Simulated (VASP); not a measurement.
Cost and result of VASP (PAW) for the bulk modulus of PbF$_{2}$ (fluorite). Static lattice, third-order Birch-Murnaghan fit over five volumes. The cost counts the five points of the equation of state, each on the mesh and cut-off of its row, so the ratios hold those differences too. With PBE it took about 70 core-seconds. Costs are core time on shared hosts, one run each; read them as rough ratios.

Measured: 64.0 GPa (as given by E. Cadelano et al., The European Physical Journal B (2011), arXiv:1107.5962). Zero-point and thermal motion soften the measured crystal and are missing from the static values, so differences of a few per cent don't rank the levels.

| level | k-mesh | cut-off (eV) | bulk modulus (GPa) | error (%) | cost over PBE |
|---|---|---|---|---|---|
| RPBE | 6×6×6 | 520 | 56.6 | -11.5 | within a factor of 2 |
| LDA | 7×7×7 | 520 | 87.5 | +36.8 | within a factor of 2 |
| PBE-D3(BJ) | 7×7×7 | 520 | 69.8 | +9.0 | within a factor of 2 |
| PBEsol | 7×7×7 | 520 | 76.2 | +19.1 | within a factor of 2 |
| PBE | 7×7×7 | 520 | 66.6 | +4.0 | reference |
| r2SCAN | 7×7×7 | 520 | 77.0 | +20.3 | about 6 times |
| SCAN | 7×7×7 | 520 | 78.7 | +22.9 | about 8 times |

Within 10 % of the measurement lie PBE-D3(BJ), PBE; PBE-D3(BJ), PBE stand at the low end of their costs, within a factor of 2 against PBE.

Left out are levels that failed, ran on another kind of processor or have no fit band path; at most nine are shown.

The compound is PbF2 in the fluorite structure, the β form.
